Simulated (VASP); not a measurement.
# LiInPt (P-6m2) in VASP: single point with PBEsol

Aim: the single point of LiInPt with PBEsol.

All numbers are computed with VASP 6.6.1; they aren't measurements. Logs are shortened: lines on timing, memory, paths and dates and some standing lists are left out, and cuts for length are marked.

## Step 1: The cell of the first run

Symmetry: P-6m2, No. 187, hexagonal system. The conventional cell has a = 4.440 Å, b = 4.440 Å, c = 2.921 Å, α = 90.00°, β = 90.00°, γ = 120.00°. Within 3.4 Å of Li (site symmetry -6m2) lie 3 Pt at 2.56 Å and 2 Li at 2.92 Å and 6 In at 2.95 Å. Within 3.8 Å of In (site symmetry -6m2) lie 2 In at 2.92 Å and 6 Pt at 2.95 Å and 6 Li at 2.95 Å. Pt (site symmetry -6m2) has 3 Li at 2.56 Å and 2 Pt at 2.92 Å and 6 In at 2.95 Å within 3.4 Å.

## Step 2: Single point, PBEsol

Input file INCAR:

```
SYSTEM = LiInPt
ALGO = Normal
EDIFF = 1E-6
ENCUT = 520
GGA = PS
ISIF = 2
ISMEAR = -1
LASPH = .TRUE.
LCHARG = .FALSE.
LREAL = .FALSE.
LWAVE = .FALSE.
NBANDS = 20
NELM = 60
PREC = Accurate
SIGMA = 0.05
```

Input file KPOINTS:

```
k-points
0
G
  8 8 10
  0 0 0
```

Input file POSCAR:

```
LiInPt
1.0
    4.4398348400      0.0000000000      0.0000000000
   -2.2199174200      3.8450097600      0.0000000000
    0.0000000000      0.0000000000      2.9206020000
Li In Pt
1 1 1
Direct
    0.0000000000      0.0000000000      0.0000000000
    0.3333333333      0.6666666667      0.5000000000
    0.6666666667      0.3333333333      0.0000000000
```

Potentials or basis: VASP PAW PBE potentials, release 64 (Li_sv, In_d, Pt).

Run with:

```console
> cat potpaw_PBE.64/Li_sv/POTCAR potpaw_PBE.64/In_d/POTCAR potpaw_PBE.64/Pt/POTCAR > POTCAR
> mpirun -np 1 vasp_std > vasp.out
```

OUTCAR:

```text
SYSTEM = LiInPt
   EDIFF = 1E-6
   ENCUT = 520
   GGA = PS
   ISIF = 2
   ISMEAR = -1
   LASPH = .TRUE.
   LREAL = .FALSE.
   NELM = 60
   PREC = Accurate

 ion  position               nearest neighbor table
   1  0.000  0.000  0.000-   3 2.56   3 2.56   3 2.56   2 2.95   2 2.95   2 2.95   2 2.95   2 2.95
                             2 2.95
   2  0.333  0.667  0.500-   3 2.95   3 2.95   1 2.95   1 2.95   3 2.95   3 2.95   1 2.95   1 2.95
                             1 2.95   1 2.95   3 2.95   3 2.95
   3  0.667  0.333  0.000-   1 2.56   1 2.56   1 2.56   2 2.95   2 2.95   2 2.95   2 2.95   2 2.95
                             2 2.95

  LATTYP: Found a hexagonal cell.
 ALAT       =     4.4398348400
 C/A-ratio  =     0.6578177129

  Lattice vectors:

 A1 = (   4.4398348400,   0.0000000000,   0.0000000000)
 A2 = (  -2.2199174200,   3.8450097600,   0.0000000000)
 A3 = (   0.0000000000,   0.0000000000,   2.9206020000)

Analysis of symmetry for initial positions (statically):
=====================================================================
 Subroutine PRICEL returns:
 Original cell was already a primitive cell.

 Routine SETGRP: Setting up the symmetry group for a
 hexagonal supercell.

 Subroutine GETGRP returns: Found 12 space group operations
 (whereof 12 operations were pure point group operations)
 out of a pool of 24 trial point group operations.

The static configuration has the point symmetry D_3h.

Analysis of symmetry for dynamics (positions and initial velocities):
=====================================================================
 Subroutine PRICEL returns:
 Original cell was already a primitive cell.

 Routine SETGRP: Setting up the symmetry group for a
 hexagonal supercell.

 Subroutine GETGRP returns: Found 12 space group operations
 (whereof 12 operations were pure point group operations)
 out of a pool of 24 trial point group operations.

The dynamic configuration has the point symmetry D_3h.

 Subroutine INISYM returns: Found 12 space group operations
 (whereof 12 operations are pure point group operations),
 and found     1 'primitive' translations

----------------------------------------------------------------------------------------

                                     Primitive cell

  volume of cell :      49.8582

  direct lattice vectors                    reciprocal lattice vectors
     4.439834840  0.000000000  0.000000000     0.225233604  0.130038682  0.000000000
    -2.219917420  3.845009760  0.000000000     0.000000000  0.260077363  0.000000000
     0.000000000  0.000000000  2.920602000     0.000000000  0.000000000  0.342395164

  length of vectors
     4.439834840  4.439834840  2.920602000     0.260077363  0.260077363  0.342395164

  position of ions in fractional coordinates (direct lattice)
     0.000000000  0.000000000  0.000000000
     0.333333333  0.666666667  0.500000000
     0.666666667  0.333333333  0.000000000

  ion indices of the primitive-cell ions
   primitive index   ion index
                 1           1
                 2           2
                 3           3

----------------------------------------------------------------------------------------

 KPOINTS: k-points

Automatic generation of k-mesh.
 Grid dimensions read from file:
 generate k-points for:    8    8   10

 Generating k-lattice:

  Cartesian coordinates                     Fractional coordinates (reciprocal lattice)
     0.028154200  0.016254835  0.000000000     0.125000000 -0.000000000  0.000000000
     0.000000000  0.032509670  0.000000000     0.000000000  0.125000000  0.000000000
     0.000000000  0.000000000  0.034239516     0.000000000  0.000000000  0.100000000

  Length of vectors
     0.032509670  0.032509670  0.034239516

  Shift w.r.t. Gamma in fractional coordinates (k-lattice)
     0.000000000  0.000000000  0.000000000

 Subroutine IBZKPT returns following result:
 ===========================================

 Found     60 irreducible k-points:

 Following reciprocal coordinates:
            Coordinates               Weight
  0.000000  0.000000  0.000000      1.000000
  0.125000  0.000000  0.000000      6.000000
  0.250000  0.000000  0.000000      6.000000
  0.375000  0.000000  0.000000      6.000000
  0.500000  0.000000  0.000000      3.000000
  0.125000  0.125000  0.000000      6.000000
[... 16 lines left out ...]
  0.250000  0.000000  0.200000     12.000000
  0.375000  0.000000  0.200000     12.000000
 [... further k-points ...]
   k-points           NKPTS =     60   k-points in BZ     NKDIM =     60   number of bands    NBANDS=     20
   number of dos      NEDOS =    301   number of ions     NIONS =      3
   total plane-waves  NPLWV =  31104
   dimension x,y,z NGX =    36 NGY =   36 NGZ =   24
   dimension x,y,z NGXF=    72 NGYF=   72 NGZF=   48
   ions per type =               1   1   1
   NGX,Y,Z   is equivalent  to a cutoff of  13.48, 13.48, 13.66 a.u.
   NGXF,Y,Z  is equivalent  to a cutoff of  26.96, 26.96, 27.32 a.u.
 SYSTEM =  LiInPt
   PREC   = accura    normal or accurate (medium, high low for compatibility)
   ISTART =      0    job   : 0-new  1-cont  2-samecut
   ICHARG =      2    charge: 1-file 2-atom 10-const
   ISPIN  =      1    spin polarized calculation?
   LNONCOLLINEAR =      F non collinear calculations
   LSORBIT =      F    spin-orbit coupling
   LASPH  =      T    aspherical Exc in radial PAW
   ENCUT  =  520.0 eV  38.22 Ry    6.18 a.u.   8.26  8.26  5.43*2*pi/ulx,y,z
   NELM   =     60;   NELMIN=  2; NELMDL= -5     # of ELM steps
   EDIFF  = 0.1E-05   stopping-criterion for ELM
   LREAL  =      F    real-space projection
   EDIFFG = 0.1E-04   stopping-criterion for IOM
   NSW    =      0    number of steps for IOM
   IBRION =     -1    ionic relax: 0-MD 1-quasi-New 2-CG
   NFREE  =      0    steps in history (QN), initial steepest desc. (CG)
   ISIF   =      2    stress and relaxation
   ISYM   =      2    0-nonsym 1-usesym 2-fastsym
   POTIM  = 0.5000    time-step for ionic-motion
   TEBEG  =    0.0;   TEEND  =   0.0 temperature during run
   PSTRESS=    0.0 pullay stress
   NELECT =      26.0000    total number of electrons
   NUPDOWN=      -1.0000    fix difference up-down
   EMIN   =  10.00;   EMAX   =-10.00  energy-range for DOS
   EFERMI =   0.00;   METHOD = LEGACY
   ISMEAR =    -1;   SIGMA  =   0.05  broadening in eV -4-tet -1-fermi 0-gaus
   EFERMI_NEDOS =   21; number of points for ismear=-14 and -15
   IALGO  =     38    algorithm
   IMIX   =      4    mixing-type and parameters
     AMIX     =   0.40;   BMIX     =  1.00
     AMIX_MAG =   1.60;   BMIX_MAG =  1.00
  volume/ion in A,a.u.               =      16.62       112.15
  Fermi-wavevector in a.u.,A,eV,Ry     =   1.317712  2.490114 23.624668  1.736364
  Thomas-Fermi vector in A             =   2.447733
   LORBIT       =      0    0 simple, 1 ext, 2 COOP (PROOUT), +10 PAW based schemes
   GGA     = PS    functional components
   LHFCALC =     F    Hartree Fock is set to
   AEXX    =    0.0000 exact exchange contribution
   IVDW    =     0    specifies the selected vdW correction
   LEPSILON=     F    determine dielectric tensor
   LRPA    =     F    only Hartree local field effects (RPA)
 non-spin polarized calculation
  energy-cutoff  :      520.00
  volume of cell :       49.86
 maximum number of plane-waves:      1362
 NGX is ok and might be reduce to    36
   NGX = 17   NGY = 17   NGZ = 11

 number of electron      25.9999999 magnetization

 Free energy of the ion-electron system (eV)
  ---------------------------------------------------
  ext. energy  EPLUGINS =         0.00000000
  ---------------------------------------------------
  free energy    TOTEN  =       -13.43647771 eV

  energy without entropy =      -13.43097905  energy(sigma->0) =      -13.43372838

 E-fermi :   7.8122     XC(G=0): -11.2207

 val. band max:        7.6993816633   @ k =   0.2500   0.1250   0.5000
 cond. band min:       7.8532229088   @ k =   0.2500   0.1250   0.4000
 fundamental gap:      0.1538412455
 Fermi energy:         7.8121906295

 k-point     1 :       0.0000    0.0000    0.0000
  band No.  band energies     occupation
      1     -37.3317      2.00000
      2      -7.1459      2.00000
      3      -6.6449      2.00000
      4      -6.6449      2.00000
      5      -6.4668      2.00000
      6      -6.4668      2.00000
[... 12 lines left out ...]
     19      15.7160      0.00000
     20      22.3115      0.00000

 k-point     2 :       0.1250    0.0000    0.0000
  band No.  band energies     occupation
      1     -37.3316      2.00000
      2      -7.1441      2.00000
      3      -6.6487      2.00000
      4      -6.6405      2.00000
      5      -6.4675      2.00000
      6      -6.4671      2.00000
[... 12 lines left out ...]
     19      15.9803      0.00000
     20      22.1213      0.00000

 k-point     3 :       0.2500    0.0000    0.0000
  band No.  band energies     occupation
      1     -37.3313      2.00000
      2      -7.1396      2.00000
      3      -6.6579      2.00000
      4      -6.6301      2.00000
      5      -6.4689      2.00000
      6      -6.4676      2.00000
[... 12 lines left out ...]
     19      17.2522      0.00000
     20      21.6670      0.00000

 k-point     4 :       0.3750    0.0000    0.0000
  band No.  band energies     occupation
      1     -37.3312      2.00000
      2      -7.1352      2.00000
      3      -6.6669      2.00000
      4      -6.6196      2.00000
      5      -6.4704      2.00000
      6      -6.4681      2.00000
[... 12 lines left out ...]
     19      19.6263      0.00000
     20      20.7036      0.00000

 k-point     5 :       0.5000    0.0000    0.0000
  band No.  band energies     occupation
      1     -37.3312      2.00000
      2      -7.1334      2.00000
      3      -6.6705      2.00000
      4      -6.6153      2.00000
      5      -6.4711      2.00000
      6      -6.4684      2.00000
[... 12 lines left out ...]
     19      18.8948      0.00000
     20      19.6833      0.00000

 k-point     6 :       0.1250    0.1250    0.0000
  band No.  band energies     occupation
      1     -37.3314      2.00000
      2      -7.1409      2.00000
      3      -6.6541      2.00000
      4      -6.6343      2.00000
      5      -6.4690      2.00000
      6      -6.4669      2.00000
[... 12 lines left out ...]
     19      16.4884      0.00000
     20      21.7912      0.00000

 k-point     7 :       0.2500    0.1250    0.0000
  band No.  band energies     occupation
      1     -37.3312      2.00000
      2      -7.1364      2.00000
      3      -6.6606      2.00000
      4      -6.6265      2.00000
      5      -6.4714      2.00000
      6      -6.4666      2.00000
[... 12 lines left out ...]
     19      18.7913      0.00000
     20      21.0758      0.00000
[... 277 lines left out ...]
 k-point    20 :       0.3750    0.2500    0.1000
  band No.  band energies     occupation
      1     -37.3299      2.00000
      2      -7.0508      2.00000
      3      -6.6462      2.00000
      4      -6.6273      2.00000
      5      -6.5138      2.00000
      6      -6.5073      2.00000
[... 12 lines left out ...]
     19      19.1136      0.00000
     20      19.5489      0.00000

 k-point    21 :       0.0000    0.0000    0.2000
  band No.  band energies     occupation
      1     -37.3276      2.00000
      2      -6.8554      2.00000
      3      -6.6341      2.00000
      4      -6.6341      2.00000
      5      -6.6089      2.00000
      6      -6.6089      2.00000
[... 12 lines left out ...]
     19      15.3929      0.00000
     20      20.8843      0.00000

 k-point    22 :       0.1250    0.0000    0.2000
  band No.  band energies     occupation
      1     -37.3276      2.00000
      2      -6.8531      2.00000
      3      -6.6347      2.00000
      4      -6.6292      2.00000
      5      -6.6111      2.00000
      6      -6.6087      2.00000
[... 12 lines left out ...]
     19      15.9364      0.00000
     20      19.9507      0.00000

 k-point    23 :       0.2500    0.0000    0.2000
  band No.  band energies     occupation
      1     -37.3274      2.00000
      2      -6.8477      2.00000
      3      -6.6378      2.00000
      4      -6.6177      2.00000
      5      -6.6144      2.00000
      6      -6.6078      2.00000
[... 12 lines left out ...]
     19      17.0696      0.00000
     20      19.5277      0.00000

 k-point    24 :       0.3750    0.0000    0.2000
  band No.  band energies     occupation
      1     -37.3272      2.00000
      2      -6.8425      2.00000
      3      -6.6433      2.00000
      4      -6.6153      2.00000
      5      -6.6101      2.00000
      6      -6.6030      2.00000
[... 12 lines left out ...]
     19      17.3045      0.00000
     20      19.6628      0.00000

 [... further k-points ...]
[... 5 lines left out ...]
  --------------------------------------------------------------------------------------
  -------------------------------------------------------------------------------------
  Total       -1.4130058     -1.4130058     -2.2402655      0.0000000      0.0000000      0.0000000
  in kB      -45.4064842    -45.4064842    -71.9902090      0.0000000      0.0000000      0.0000000
  external PRESSURE =     -54.2677258 kB  Pullay stress =       0.0000000 kB

 VOLUME and BASIS-vectors are now :
 -----------------------------------------------------------------------------
  energy-cutoff  :      520.00
  volume of cell :       49.86
      direct lattice vectors                 reciprocal lattice vectors
     4.439834840  0.000000000  0.000000000     0.225233604  0.130038682  0.000000000
    -2.219917420  3.845009760  0.000000000     0.000000000  0.260077363  0.000000000
     0.000000000  0.000000000  2.920602000     0.000000000  0.000000000  0.342395164

 POSITION                                       TOTAL-FORCE (eV/Angst)
 -----------------------------------------------------------------------------------
      0.00000      0.00000      0.00000        -0.000000      0.000000      0.000000
     -0.00000      2.56334      1.46030        -0.000000      0.000000      0.000000
      2.21992      1.28167      0.00000         0.000000     -0.000000      0.000000
 -----------------------------------------------------------------------------------
    total drift:                               -0.000000      0.000000     -0.000000

  FREE ENERGIE OF THE ION-ELECTRON SYSTEM (eV)
  ---------------------------------------------------
  free  energy   TOTEN  =       -13.4364777071 eV

  energy  without entropy=      -13.4309790458  energy(sigma->0) =      -13.43372838
```

Wall time 80 s (1 thread of Intel Xeon 8259CL, shared host); peak memory 0.23 GiB.

What came out:

| Property | Result |
| --- | --- |
| Free energy | -13.4365 eV |
| Band gap on the k mesh | zero (bands 13 and 14 overlap by 4.57 eV) |

Levels at points of the mesh, in eV from the Fermi level:
```tsv
k point	band 10	band 11	band 12	band 13	band 14	band 15	band 16	band 17
(0.00, 0.00, 0.00)	-4.02	-1.64	-1.64	2.15	2.15	2.91	4.51	4.51
(0.50, 0.00, 0.00)	-2.88	-2.77	-1.80	-1.64	-1.34	3.45	10.02	10.46
(0.00, 0.00, 0.50)	-3.61	-2.80	-2.80	0.61	5.08	5.08	6.15	6.40
(0.50, 0.00, 0.50)	-2.43	-2.30	-1.57	-0.82	1.24	2.21	4.13	4.45
```

Caveat: the cutoff is under 1.25 times the usual one of these potentials, so pressure, stress and relaxed cells hold a basis-set (Pulay) error; the PAW data sets were made with another functional, which shifts forces and pressure a little; spin-orbit coupling is left out, which moves the levels of the heavy elements.

The gap in the log of VASP goes by the Fermi energy; the results here count the filled bands.